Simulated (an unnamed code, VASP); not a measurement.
# AlAs in two plane-wave programs

One calculation is typed for both programs; each brings its own data sets and cutoff. How far apart do they land?

Method: plane waves, with VASP 6.6.1 beside it; elastic constants at LDA and zone-centre phonons at LDA, in the unnamed code.

### Step 1. The starting structure

Symmetry: F-43m, No. 216, cubic system. Conventional cell: a = 5.638 Å, b = 5.638 Å, c = 5.638 Å, α = 90.00°, β = 90.00°, γ = 90.00°. Nearest to As lie 4 Al at 2.44 Å. Al has 4 As at 2.44 Å nearest. Farther neighbours are not listed.

### Step 2. The unnamed code: elastic constants, LDA

The unnamed code runs on its default PAW (the set named soft_2) files.

Elastic constants are differences of stresses under small strains, so they test the stress and the mesh.

File input.yaml:

```yaml
crystal:
  lattice:
    - [0.0, 2.8190866333, 2.8190866333]
    - [2.8190866333, 0.0, 2.8190866333]
    - [2.8190866333, 2.8190866333, 0.0]
  atoms:
    - { symbol: As, position: [0.75, 0.75, 0.75] }
    - { symbol: Al, position: [0.0, 0.0, 0.0] }
hamiltonian:
  xc: lda
  pseudopotentials: { kind: paw }
kpoints:
  mp_grid: { grid: [8, 8, 8] }
scf:
  occupations: { method: gaussian, width: 0.03 }
elastic:
  mode: relaxed_ion
  stencil: two_point
output:
  forces: true
  stress: true
```

On the command line:

```sh
> dft run input.yaml --threads 4 --pin off --max-ram 9216MiB --backend cpu --events-out ev --progress --plain --runs-dir out
```

Numbers of over 12 decimals in the logs are rounded to 6 here.

What it wrote:

```text
Engine: dft, aarch64-unknown-linux-gnu
Pseudopotentials: kind: paw
Pseudopotential: As, paw, valence charge 15, recommended cutoff 420 eV (normal), As.paw
Pseudopotential: Al, paw, valence charge 3, recommended cutoff 420 eV (normal), Al.paw
Functional definition: SPW92
  exchange = slater_x
  correlation = pw_c
Crystal: 2 atoms, lattice volume = 44.808 Å³
Basis set: ecut = 420 eV, 893 PW (Γ)
Bands: 13, of which v1, the nominal top of the filled ones, is band 9 counted from 1 (8 counted from 0)
Symmetry: 24 space group operations
Space group: F-43m (ITA 216), of the structure as read, at distance tolerance 3.6e-5 Å
k-points: 29 of 512 (time reversal used)
Non-local potential: As, projectors of the file, l = 0: 2, l = 1: 2, l = 2: 3, l = 3: 1
Non-local potential: Al, projectors of the file, l = 0: 2, l = 1: 2, l = 2: 1
PAW form: soft (Blöchl's): semilocal exchange-correlation on the pseudo side does not see the compensation charge
PAW frozen core: As, regenerated for the run's functional, and the local potential with it (the file was generated under x = pbe(κ = 0.804, μ = 0.219515), c = pbe(β = 0.066725))
PAW frozen core: Al, regenerated for the run's functional, and the local potential with it (the file was generated under x = pbe(κ = 0.804, μ = 0.219515), c = pbe(β = 0.066725))
PAW one-centre angular grid: As, 590 points (default); XC on 64 Gauss nodes
PAW one-centre angular grid: Al, 110 points (default); XC on 64 Gauss nodes
Initial density: superposition of atomic densities (neutral atoms: chi_scale 0, normalization atom), corrected by the library's trained network
Initial wavefunctions: pseudopotential atomic-orbital guess
Functional: x = slater, c = lda
SCF iter   1: F=—  HF=-5287.490783 eV  |F-HF|=—  |Δ(HF+E_count)|=         —  Δρ=4.01e-3  dr2=3.85e-3  ethr=1.77e-3  ⟨swp⟩=5.9  Hψ=2320  notcnv=0
preconditioner: auto → none  [insulator: Δε(μ)=1.323 eV  Ē_g=9.922 eV  σ=0.030 eV  W_gap=1.00  n_scr=14 (ndim 8)  ℏωp=15.7 eV  f_vac=0.005  D(μ)=0.00/eV (n_scr^D=0)  ε∞_Penn≈3.5]
SCF iter   2: F=—  HF=-5287.489827 eV  |F-HF|=—  |Δ(HF+E_count)|=   9.56e-4  Δρ=1.99e-3  dr2=8.31e-4  ethr=2.14e-5  ⟨swp⟩=1.7  Hψ=658  notcnv=0
SCF iter   3: F=—  HF=-5287.489722 eV  |F-HF|=—  |Δ(HF+E_count)|=   1.05e-4  Δρ=1.81e-4  dr2=1.94e-5  ethr=4.62e-6  ⟨swp⟩=1.0  Hψ=377  notcnv=0
SCF iter   4: F=—  HF=-5287.489718 eV  |F-HF|=—  |Δ(HF+E_count)|=   4.71e-6  Δρ=2.34e-5  dr2=2.51e-7  ethr=1.08e-7  ⟨swp⟩=2.0  Hψ=465  notcnv=0
SCF iter   5: F=—  HF=-5287.489718 eV  |F-HF|=—  |Δ(HF+E_count)|=   4.16e-7  Δρ=7.24e-6  dr2=2.39e-8  ethr=1.40e-9  ⟨swp⟩=2.0  Hψ=638  notcnv=0
SCF iter   6: F=—  HF=-5287.489718 eV  |F-HF|=—  |Δ(HF+E_count)|=   2.47e-8  Δρ=2.89e-6  dr2=1.56e-9  ethr=1.33e-10  ⟨swp⟩=2.0  Hψ=638  notcnv=0
SCF iter   7: F=—  HF=-5287.489718 eV  |F-HF|=—  |Δ(HF+E_count)|=  1.84e-10  Δρ=9.28e-7  dr2=1.78e-10  ethr=8.64e-12  ⟨swp⟩=2.0  Hψ=638  notcnv=0
SCF iter   8: F=—  HF=-5287.489718 eV  |F-HF|=—  |Δ(HF+E_count)|=  2.91e-11  Δρ=2.80e-7  dr2=1.82e-11  ethr=9.91e-13 (applied; sched 1.00e-12)  ⟨swp⟩=1.0  Hψ=377  notcnv=0
SCF iter   9: F=—  HF=-5287.489718 eV  |F-HF|=—  |Δ(HF+E_count)|=  1.27e-11  Δρ=2.76e-8  dr2=1.75e-13  ethr=1.01e-13 (applied; sched 1.00e-12)  ⟨swp⟩=2.3  Hψ=584  notcnv=0
SCF iter  10: F=-5287.489718 eV  HF=-5287.489718 eV  |F-HF|=9.09e-13  |Δ(HF+E_count)|=    0.00e0  Δρ=2.22e-9  dr2=1.49e-15  ethr=1.00e-12  ⟨swp⟩=4.0  Hψ=1192  notcnv=0
SCF 1 converged in 10 iterations: F = -5287.489718 eV  dr2 = 1.49e-15
  greatest PAW one-centre occupation: 0.999 electrons in one spin orbital (limit 2), on the As atom at site 0 (counted from 0), in its partial waves of l = 2
Crystal: 2 atoms, lattice volume = 44.718 Å³
Symmetry: 8 space group operations
k-points: 59 of 512 (time reversal used)
Initial density: handed on by an earlier stage of this run
Initial wavefunctions: those handed on with the density
iter 1 solved again at ethr=5.40e-8 eV; its pass at ethr=3.10e-3 eV (dr2=9.72e-6 eV) is discarded
SCF iter   1: F=—  HF=-5287.489860 eV  |F-HF|=—  |Δ(HF+E_count)|=         —  Δρ=1.29e-4  dr2=1.02e-5  ethr=5.40e-8  ⟨swp⟩=2.0  Hψ=5179  notcnv=0
preconditioner: auto → none  [insulator: Δε(μ)=1.317 eV  Ē_g=9.937 eV  σ=0.030 eV  W_gap=1.00  n_scr=14 (ndim 8)  ℏωp=15.7 eV  f_vac=0.001  D(μ)=0.00/eV (n_scr^D=0)  ε∞_Penn≈3.5]
SCF iter   2: F=—  HF=-5287.489858 eV  |F-HF|=—  |Δ(HF+E_count)|=   2.49e-6  Δρ=5.50e-5  dr2=1.32e-6  ethr=5.40e-8  ⟨swp⟩=2.7  Hψ=1003  notcnv=0
SCF iter   3: F=—  HF=-5287.489858 eV  |F-HF|=—  |Δ(HF+E_count)|=   1.91e-7  Δρ=1.35e-5  dr2=1.12e-7  ethr=7.32e-9  ⟨swp⟩=2.3  Hψ=1271  notcnv=0
SCF iter   4: F=—  HF=-5287.489858 eV  |F-HF|=—  |Δ(HF+E_count)|=   5.52e-8  Δρ=4.09e-6  dr2=4.55e-9  ethr=6.24e-10  ⟨swp⟩=2.0  Hψ=1298  notcnv=0
SCF iter   5: F=—  HF=-5287.489858 eV  |F-HF|=—  |Δ(HF+E_count)|=  1.82e-12  Δρ=3.86e-7  dr2=4.60e-11  ethr=2.53e-11  ⟨swp⟩=1.9  Hψ=971  notcnv=0
SCF iter   6: F=—  HF=-5287.489858 eV  |F-HF|=—  |Δ(HF+E_count)|=  1.82e-12  Δρ=5.87e-8  dr2=7.27e-13  ethr=2.56e-13 (applied; sched 1.00e-12)  ⟨swp⟩=2.1  Hψ=951  notcnv=0
SCF iter   7: F=-5287.489858 eV  HF=-5287.489858 eV  |F-HF|=0.00e0  |Δ(HF+E_count)|=  9.09e-13  Δρ=4.52e-9  dr2=7.01e-15  ethr=1.00e-12  ⟨swp⟩=4.0  Hψ=2563  notcnv=0
[...]
SCF iter   6: F=—  HF=-5287.489677 eV  |F-HF|=—  |Δ(HF+E_count)|=   3.96e-9  Δρ=1.08e-6  dr2=8.76e-10  ethr=1.09e-11  ⟨swp⟩=2.0  Hψ=2090  notcnv=0
SCF iter   7: F=—  HF=-5287.489677 eV  |F-HF|=—  |Δ(HF+E_count)|=  3.55e-10  Δρ=2.37e-7  dr2=2.45e-11  ethr=4.86e-12  ⟨swp⟩=2.0  Hψ=2090  notcnv=0
SCF iter   8: F=—  HF=-5287.489677 eV  |F-HF|=—  |Δ(HF+E_count)|=  2.73e-12  Δρ=4.70e-8  dr2=1.01e-12  ethr=1.36e-13 (applied; sched 1.00e-12)  ⟨swp⟩=2.0  Hψ=1606  notcnv=0
SCF iter   9: F=-5287.489677 eV  HF=-5287.489677 eV  |F-HF|=0.00e0  |Δ(HF+E_count)|=  9.09e-13  Δρ=6.52e-9  dr2=1.70e-14  ethr=1.00e-12  ⟨swp⟩=4.3  Hψ=3764  notcnv=0
SCF 4 converged in 9 iterations: F = -5287.489677 eV  dr2 = 1.70e-14
relax step   1: F+E_penalty+E_count = -5287.48967696 eV  Δ(F+E_penalty+E_count) = +0.000e0 eV  max|allowed force component| = 1.570e-2 eV/Å  Δτ_max = 0.0000 Å  (9 SCF iters, accepted)
[...]
relax step   2: F+E_penalty+E_count = -5287.48968949 eV  Δ(F+E_penalty+E_count) = -1.254e-5 eV  max|allowed force component| = 3.760e-3 eV/Å  Δτ_max = 0.0006 Å  (6 SCF iters, accepted)
[...]
relax step   3: F+E_penalty+E_count = -5287.48969026 eV  Δ(F+E_penalty+E_count) = -7.627e-7 eV  max|allowed force component| = 2.908e-9 eV/Å  Δτ_max = 0.0002 Å  (6 SCF iters, accepted)
[...]
relax step   1: F+E_penalty+E_count = -5287.48967695 eV  Δ(F+E_penalty+E_count) = +0.000e0 eV  max|allowed force component| = 1.570e-2 eV/Å  Δτ_max = 0.0000 Å  (9 SCF iters, accepted)
[...]
relax step   2: F+E_penalty+E_count = -5287.48969025 eV  Δ(F+E_penalty+E_count) = -1.330e-5 eV  max|allowed force component| = 2.753e-9 eV/Å  Δτ_max = 0.0008 Å  (6 SCF iters, accepted)
iter 1 solved again at ethr=1.00e-12 eV; its pass at ethr=3.10e-3 eV (dr2=6.97e-14 eV) is discarded
SCF iter   1: F=—  HF=-5287.489690 eV  |F-HF|=—  |Δ(HF+E_count)|=         —  Δρ=1.18e-8  dr2=6.91e-14  ethr=1.00e-12  ⟨swp⟩=1.0  Hψ=7376  notcnv=0
SCF iter   2: F=-5287.489690 eV  HF=-5287.489690 eV  |F-HF|=1.82e-12  |Δ(HF+E_count)|=  9.09e-13  Δρ=4.81e-9  dr2=6.37e-15  ethr=1.00e-12  ⟨swp⟩=4.0  Hψ=3720  notcnv=0
SCF 10 converged in 2 iterations: F = -5287.489690 eV  dr2 = 6.37e-15
SCF converged after 10 iterations
Free energy (F): -5287.489718 eV
Harris-Foulkes:  -5287.489718 eV  (|F-HF|=9.09e-13)
Internal energy: -5287.489718 eV  (E = F + TS)
E sigma→0 (E₀):  -5287.489718 eV
Fermi energy:    6.918443 eV
--- Per-component energies (eV) ---
  E_band       = -270.333438
  E_kinetic    = 127.668002
  E_local      = -2113.184531  (includes V_loc(G=0)·N_el)
  E_nonlocal   = -654.093069
  E_hartree    = 1128.201070
  E_xc         = -118.561870
  E_vxc        = -109.264635  (∫ρ·V_xc dr)
  E_paw        = -2197.469743  (= ΣΔE_a)
  E_vpaw       = 222.138651  (= ΣTr[D̂ρ^β])
  E_aug_tail   = 0.000004  (compensation charges beyond the density's cutoff)
  E_ewald      = -1462.180528
  E_core_change = 2.130947  (= ΣΔE_core)
  E_smearing   = -0.000000  (= −TS)
  E_closure    = 0.000000  (closes the sum)
  Σ components = -5287.489718   (vs F -5287.489718, Δ=0.00e0)
--- Forces (eV/Å), atoms counted from 1 ---
  atom   1  As     0.00000000    -0.00000000    -0.00000000
  atom   2  Al    -0.00000000     0.00000000     0.00000000
  max |Σ_I F_I| component: 1.56e-16 eV/Å
--- Stress (GPa, compression-positive) ---
       -0.362008      -0.000000      -0.000000
       -0.000000      -0.362008       0.000000
       -0.000000       0.000000      -0.362008
  P = ⅓ Tr σ = -0.3620 GPa (-3.620 kbar)
--- Band table (eV; the first three rows and the last of 29) ---
  k-point 0: bands = [... 5 lower, -5.7240, 6.2527, 6.2527, 6.2527, 8.1961, 10.5406, 10.5406, 10.5406]
  k-point 1: bands = [... 5 lower, -5.5698, 4.7939, 6.0908, 6.0908, 8.9737, 10.8235, 10.8235, 10.9209]
  k-point 2: bands = [... 5 lower, -5.1419, 2.8184, 5.7718, 5.7718, 8.7982, 11.1603, 11.1603, 12.6477]
  k-point 28: bands = [... 5 lower, -3.7083, 1.1321, 3.0182, 3.3843, 10.5116, 11.8863, 11.9204, 12.2538]
--- Elastic constants: 2 strain directions × 2 members + reference (group order 24) ---
  dense FFT box of the reference and of every strained cell: 27×27×27
  strains applied: 11, 23; error gains: componentwise 1.00 (the most a stress slope's error grows in a printed constant), spectral 1.73 (1 for all six strains in a standard setting)
  C = ∂σ_k/∂η_j (tension-positive GPa; Voigt order 11 22 33 23 13 12):
       111.233     55.460     55.460      0.000     -0.000     -0.000
        55.460    111.233     55.460      0.000      0.000      0.000
        55.460     55.460    111.233      0.000      0.000     -0.000
        -0.000     -0.000     -0.000     53.658      0.000      0.000
         0.000      0.000     -0.000      0.000     53.658      0.000
        -0.000      0.000     -0.000      0.000      0.000     53.658
  reference stress σ⁰ (GPa):      0.362      0.362      0.362     -0.000      0.000      0.000
  C* (energy form; C + prestress term) asymmetry max|C*_kj − C*_jk| = 1.421e-14 GPa — a small one proves nothing (zero by symmetry where the batch's group is 432, −43m or m−3m); a large one is finite-difference/SCF noise where every solve meets its electron count
  moduli (Voigt/Reuss/Hill, GPa): K = 74.05/74.05/74.05   G = 43.35/39.18/41.26   E = 104.40   ν = 0.265
  mechanically stable: yes (min eigenvalue of sym C = 53.66 GPa)
  strain η (Voigt 11):  stress-route row diagonal C_11 = 111.23 GPa, energy-path curvature d²(F+E_count+ΔE)/dδ²/Ω₀ = 111.23 GPa
         δ    σ_11 (GPa)             F (eV)   n_scf  n_hpsi   n_pw
    -2.000e-3       0.1393       -5287.4898576       7   13779    893   relax 0 steps, max|allowed force component| 2.95e-17 eV/Å
     2.000e-3       0.5842       -5287.4894560       3    9602    893   relax 0 steps, max|allowed force component| 9.67e-17 eV/Å
  strain η (Voigt 23):  stress-route row diagonal C_44 = 53.66 GPa, energy-path curvature d²(F+E_count+ΔE)/dδ²/Ω₀ = 53.49 GPa
         δ    σ_23 (GPa)             F (eV)   n_scf  n_hpsi   n_pw
    -2.000e-3      -0.1073       -5287.4896903       2   11928    893   relax 3 steps, max|allowed force component| 2.91e-9 eV/Å
     2.000e-3       0.1073       -5287.4896903       2   11971    893   relax 2 steps, max|allowed force component| 2.75e-9 eV/Å
```

Wall time 10 s (4 threads of Arm Neoverse V1, shared host); peak memory 0.41 GiB; 38 s of CPU time.

(Part 1 of 3 ends here.)

[Lines on the potential files, build, host, timing and source positions are cut from VASP's logs without a mark.]

[Logs are printed without paths, hosts, clocks, repeated set-up lines and the standing remarks that a program may print on its own settings, such as how far it seeks lower states.]

[Hosts, paths, dates, database ids (printed as entryN), source tags and the programs' standing remarks are cut or masked in the printed files.]
